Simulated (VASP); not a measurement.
# HgPt (P4/mmm) in VASP: a series of runs

HgPt is run at these levels: r2SCAN; tasks: single point.

All numbers are computed with VASP 6.6.1; they aren't measurements. Logs are shortened: lines on timing, memory, paths and dates and some standing lists are left out, and cuts for length are marked.

### Step 1. The cell of the first run

Symmetry: P4/mmm, No. 123, tetragonal system. The conventional cell has a = 2.961 Å, b = 2.961 Å, c = 3.854 Å, α = 90.00°, β = 90.00°, γ = 90.00°. Within 3.7 Å of Hg (site symmetry 4/mmm) lie 8 Pt at 2.85 Å and 4 Hg at 2.96 Å. Pt (site symmetry 4/mmm) has 8 Hg at 2.85 Å and 4 Pt at 2.96 Å within 3.7 Å.

### Step 2. Single point, r2SCAN

The input, POSCAR:

```
HgPt
1.0
    2.9611217300      0.0000000000      0.0000000000
    0.0000000000      2.9611217300      0.0000000000
    0.0000000000      0.0000000000      3.8540001800
Hg Pt
1 1
Direct
    0.0000000000      0.0000000000      0.0000000000
    0.5000000000      0.5000000000      0.5000000000
```

The input, INCAR.step1:

```
SYSTEM = HgPt
  ALGO = Normal
  EDIFF = 1E-4
  ENCUT = 520
  GGA = PE
  ISMEAR = -1
  LASPH = .True.
  LCHARG = .False.
  LREAL = .False.
  LWAVE = .True.
  NBANDS = 18
  NELM = 60
  PREC = Accurate
  SIGMA = 0.1
```

The input, INCAR.step2:

```
SYSTEM = HgPt
  ALGO = Normal
  EDIFF = 1E-6
  ENCUT = 520
  ISIF = 2
  ISMEAR = -1
  ISTART = 1
  LASPH = .True.
  LCHARG = .False.
  LMIXTAU = .True.
  LREAL = .False.
  LWAVE = .False.
  METAGGA = R2SCAN
  NBANDS = 18
  NELM = 60
  PREC = Accurate
  SIGMA = 0.1
```

The input, KPOINTS:

```
k-points
0
Gamma
  11 11 9
  0 0 0
```

Potentials or basis: VASP PAW PBE potentials, release 64 (Hg, Pt).

Command:

```console
cat potpaw_PBE.64/Hg/POTCAR potpaw_PBE.64/Pt/POTCAR > POTCAR
cp INCAR.step1 INCAR
mpirun -np 1 vasp_std > vasp.out
cp INCAR.step2 INCAR
mpirun -np 1 vasp_std > vasp.out
```

OUTCAR:

```text
SYSTEM = HgPt
   EDIFF = 1E-6
   ENCUT = 520
   ISIF = 2
   ISMEAR = -1
   ISTART = 1
   LASPH = .True.
   LREAL = .False.
   METAGGA = R2SCAN
   NELM = 60
   PREC = Accurate

 ion  position               nearest neighbor table
   1  0.000  0.000  0.000-   2 2.85   2 2.85   2 2.85   2 2.85   2 2.85   2 2.85   2 2.85   2 2.85

   2  0.500  0.500  0.500-   1 2.85   1 2.85   1 2.85   1 2.85   1 2.85   1 2.85   1 2.85   1 2.85

  LATTYP: Found a simple tetragonal cell.
 ALAT       =     2.9611217300
 C/A-ratio  =     1.3015338549

  Lattice vectors:

 A1 = (   2.9611217300,   0.0000000000,   0.0000000000)
 A2 = (   0.0000000000,   2.9611217300,   0.0000000000)
 A3 = (   0.0000000000,   0.0000000000,   3.8540001800)

Analysis of symmetry for initial positions (statically):
=====================================================================
 Subroutine PRICEL returns:
 Original cell was already a primitive cell.

 Routine SETGRP: Setting up the symmetry group for a
 simple tetragonal supercell.

 Subroutine GETGRP returns: Found 16 space group operations
 (whereof 16 operations were pure point group operations)
 out of a pool of 16 trial point group operations.

The static configuration has the point symmetry D_4h.

Analysis of symmetry for dynamics (positions and initial velocities):
=====================================================================
 Subroutine PRICEL returns:
 Original cell was already a primitive cell.

 Routine SETGRP: Setting up the symmetry group for a
 simple tetragonal supercell.

 Subroutine GETGRP returns: Found 16 space group operations
 (whereof 16 operations were pure point group operations)
 out of a pool of 16 trial point group operations.

The dynamic configuration has the point symmetry D_4h.

 Subroutine INISYM returns: Found 16 space group operations
 (whereof 16 operations are pure point group operations),
 and found     1 'primitive' translations

----------------------------------------------------------------------------------------

                                     Primitive cell

  volume of cell :      33.7928

  direct lattice vectors                    reciprocal lattice vectors
     2.961121730  0.000000000  0.000000000     0.337709858  0.000000000  0.000000000
     0.000000000  2.961121730  0.000000000     0.000000000  0.337709858  0.000000000
     0.000000000  0.000000000  3.854000180     0.000000000  0.000000000  0.259470668

  length of vectors
     2.961121730  2.961121730  3.854000180     0.337709858  0.337709858  0.259470668

  position of ions in fractional coordinates (direct lattice)
     0.000000000  0.000000000  0.000000000
     0.500000000  0.500000000  0.500000000

  ion indices of the primitive-cell ions
   primitive index   ion index
                 1           1
                 2           2

----------------------------------------------------------------------------------------

 KPOINTS: k-points

Automatic generation of k-mesh.
 Grid dimensions read from file:
 generate k-points for:   11   11    9

 Generating k-lattice:

  Cartesian coordinates                     Fractional coordinates (reciprocal lattice)
     0.030700896  0.000000000  0.000000000     0.090909091  0.000000000  0.000000000
     0.000000000  0.030700896  0.000000000     0.000000000  0.090909091  0.000000000
     0.000000000  0.000000000  0.028830074     0.000000000  0.000000000  0.111111111

  Length of vectors
     0.030700896  0.030700896  0.028830074

  Shift w.r.t. Gamma in fractional coordinates (k-lattice)
     0.000000000  0.000000000  0.000000000

 Subroutine IBZKPT returns following result:
 ===========================================

 Found    105 irreducible k-points:

 Following reciprocal coordinates:
            Coordinates               Weight
  0.000000  0.000000  0.000000      1.000000
  0.090909  0.000000  0.000000      4.000000
  0.181818  0.000000  0.000000      4.000000
  0.272727  0.000000  0.000000      4.000000
  0.363636  0.000000  0.000000      4.000000
  0.454545  0.000000  0.000000      4.000000
[... 16 lines left out ...]
  0.090909  0.000000  0.111111      8.000000
  0.181818  0.000000  0.111111      8.000000
 [... further k-points ...]
   k-points           NKPTS =    105   k-points in BZ     NKDIM =    105   number of bands    NBANDS=     18
   number of dos      NEDOS =    301   number of ions     NIONS =      2
   total plane-waves  NPLWV =  17280
   dimension x,y,z NGX =    24 NGY =   24 NGZ =   30
   dimension x,y,z NGXF=    48 NGYF=   48 NGZF=   60
   ions per type =               1   1
   NGX,Y,Z   is equivalent  to a cutoff of  13.47, 13.47, 12.94 a.u.
   NGXF,Y,Z  is equivalent  to a cutoff of  26.95, 26.95, 25.88 a.u.
 SYSTEM =  HgPt
   PREC   = accura    normal or accurate (medium, high low for compatibility)
   ISTART =      1    job   : 0-new  1-cont  2-samecut
   ICHARG =      0    charge: 1-file 2-atom 10-const
   ISPIN  =      1    spin polarized calculation?
   LNONCOLLINEAR =      F non collinear calculations
   LSORBIT =      F    spin-orbit coupling
   LASPH  =      T    aspherical Exc in radial PAW
   ENCUT  =  520.0 eV  38.22 Ry    6.18 a.u.   5.51  5.51  7.17*2*pi/ulx,y,z
   NELM   =     60;   NELMIN=  2; NELMDL=  0     # of ELM steps
   EDIFF  = 0.1E-05   stopping-criterion for ELM
   LREAL  =      F    real-space projection
   EDIFFG = 0.1E-04   stopping-criterion for IOM
   NSW    =      0    number of steps for IOM
   IBRION =     -1    ionic relax: 0-MD 1-quasi-New 2-CG
   NFREE  =      0    steps in history (QN), initial steepest desc. (CG)
   ISIF   =      2    stress and relaxation
   ISYM   =      2    0-nonsym 1-usesym 2-fastsym
   POTIM  = 0.5000    time-step for ionic-motion
   TEBEG  =    0.0;   TEEND  =   0.0 temperature during run
   PSTRESS=    0.0 pullay stress
   NELECT =      22.0000    total number of electrons
   NUPDOWN=      -1.0000    fix difference up-down
   EMIN   =  10.00;   EMAX   =-10.00  energy-range for DOS
   EFERMI =   0.00;   METHOD = LEGACY
   ISMEAR =    -1;   SIGMA  =   0.10  broadening in eV -4-tet -1-fermi 0-gaus
   EFERMI_NEDOS =   21; number of points for ismear=-14 and -15
   IALGO  =     38    algorithm
   IMIX   =      4    mixing-type and parameters
     AMIX     =   0.40;   BMIX     =  1.00
     AMIX_MAG =   1.60;   BMIX_MAG =  1.00
  volume/ion in A,a.u.               =      16.90       114.02
  Fermi-wavevector in a.u.,A,eV,Ry     =   1.418865  2.681265 27.390935  2.013177
  Thomas-Fermi vector in A             =   2.539945
   LORBIT       =      0    0 simple, 1 ext, 2 COOP (PROOUT), +10 PAW based schemes
   METAGGA = R2SCAN    functional components
   LHFCALC =     F    Hartree Fock is set to
   AEXX    =    0.0000 exact exchange contribution
   IVDW    =     0    specifies the selected vdW correction
   LEPSILON=     F    determine dielectric tensor
   LRPA    =     F    only Hartree local field effects (RPA)
 non-spin polarized calculation
  energy-cutoff  :      520.00
  volume of cell :       33.79
 maximum number of plane-waves:       930
 NGX is ok and might be reduce to    24
   NGX = 11   NGY = 11   NGZ = 15

 number of electron      21.9999996 magnetization

 Free energy of the ion-electron system (eV)
  ---------------------------------------------------
  ext. energy  EPLUGINS =         0.00000000
  ---------------------------------------------------
  free energy    TOTEN  =      -100.77847817 eV

  energy without entropy =     -100.76289189  energy(sigma->0) =     -100.77068503

 E-fermi :   7.3465     XC(G=0): -13.7548

 val. band max:        7.3030798060   @ k =   0.4545   0.2727   0.2222
 cond. band min:       7.3645802557   @ k =   0.4545   0.0909   0.4444
 fundamental gap:      0.0615004497
 Fermi energy:         7.3465208412

 k-point     1 :       0.0000    0.0000    0.0000
  band No.  band energies     occupation
      1      -3.6051      2.00000
      2      -1.9143      2.00000
      3      -1.6635      2.00000
      4      -0.1277      2.00000
      5      -0.1277      2.00000
      6       0.5121      2.00000
[... 10 lines left out ...]
     17      24.0457      0.00000
     18      26.0327      0.00000

 k-point     2 :       0.0909    0.0000    0.0000
  band No.  band energies     occupation
      1      -3.4142      2.00000
      2      -1.8311      2.00000
      3      -1.5745      2.00000
      4      -0.1955      2.00000
      5      -0.0968      2.00000
      6       0.4523      2.00000
[... 10 lines left out ...]
     17      24.4761      0.00000
     18      25.5185      0.00000

 k-point     3 :       0.1818    0.0000    0.0000
  band No.  band energies     occupation
      1      -2.8779      2.00000
      2      -1.6282      2.00000
      3      -1.2796      2.00000
      4      -0.3729      2.00000
      5      -0.0119      2.00000
      6       0.2954      2.00000
[... 10 lines left out ...]
     17      23.5080      0.00000
     18      25.0502      0.00000

 k-point     4 :       0.2727    0.0000    0.0000
  band No.  band energies     occupation
      1      -2.1672      2.00000
      2      -1.3098      2.00000
      3      -0.7687      2.00000
      4      -0.5961      2.00000
      5       0.0969      2.00000
      6       0.1043      2.00000
[... 375 lines left out ...]
      4      -0.1035      2.00000
      5      -0.1035      2.00000
      6       0.5209      2.00000
[... 10 lines left out ...]
     17      23.8820      0.00000
     18      26.0567      0.00000

 k-point    23 :       0.0909    0.0000    0.1111
  band No.  band energies     occupation
      1      -3.2617      2.00000
      2      -1.8056      2.00000
      3      -1.5085      2.00000
      4      -0.1728      2.00000
      5      -0.0804      2.00000
      6       0.4603      2.00000
[... 10 lines left out ...]
     17      24.4041      0.00000
     18      24.8086      0.00000

 k-point    24 :       0.1818    0.0000    0.1111
  band No.  band energies     occupation
      1      -2.7541      2.00000
      2      -1.5985      2.00000
      3      -1.2240      2.00000
      4      -0.3445      2.00000
      5      -0.0213      2.00000
      6       0.3057      2.00000
[... 10 lines left out ...]
     17      23.9060      0.00000
     18      24.6096      0.00000

 [... further k-points ...]
[... 5 lines left out ...]
  --------------------------------------------------------------------------------------
  -------------------------------------------------------------------------------------
  Total        1.9327979      1.9327979      2.0303174      0.0000000      0.0000000      0.0000000
  in kB       91.6374053     91.6374053     96.2609768      0.0000000      0.0000000      0.0000000
  external PRESSURE =      93.1785958 kB  Pullay stress =       0.0000000 kB

 VOLUME and BASIS-vectors are now :
 -----------------------------------------------------------------------------
  energy-cutoff  :      520.00
  volume of cell :       33.79
      direct lattice vectors                 reciprocal lattice vectors
     2.961121730  0.000000000  0.000000000     0.337709858  0.000000000  0.000000000
     0.000000000  2.961121730  0.000000000     0.000000000  0.337709858  0.000000000
     0.000000000  0.000000000  3.854000180     0.000000000  0.000000000  0.259470668

 POSITION                                       TOTAL-FORCE (eV/Angst)
 -----------------------------------------------------------------------------------
      0.00000      0.00000      0.00000         0.000000      0.000000      0.000000
      1.48056      1.48056      1.92700         0.000000      0.000000      0.000000
 -----------------------------------------------------------------------------------
    total drift:                                0.000000      0.000000     -0.000000

  FREE ENERGIE OF THE ION-ELECTRON SYSTEM (eV)
  ---------------------------------------------------
  free  energy   TOTEN  =      -100.7784781697 eV

  energy  without entropy=     -100.7628918870  energy(sigma->0) =     -100.77068503
```

It took 55 s on 1 thread of Intel Xeon 6975P-C (Granite Rapids), shared host; peak memory 0.2 GiB.

What came out:

| Item | Value |
| --- | --- |
| Free energy | -100.7785 eV |
| Pressure | 9.3 GPa |
| Band gap on the k mesh | zero (bands 11 and 12 overlap by 3.52 eV) |

Stress tensor (GPa, compression positive):
```
9.16 0.00 0.00
0.00 9.16 0.00
0.00 0.00 9.63
```

Caveat: the cell stands under pressure; the PAW data sets were made with another functional, which shifts forces and pressure a little; spin-orbit coupling is left out, which moves the levels of the heavy elements.

(Continued in part 2 of 2.)

The gap in the log of VASP goes by the Fermi energy; the results here count the filled bands.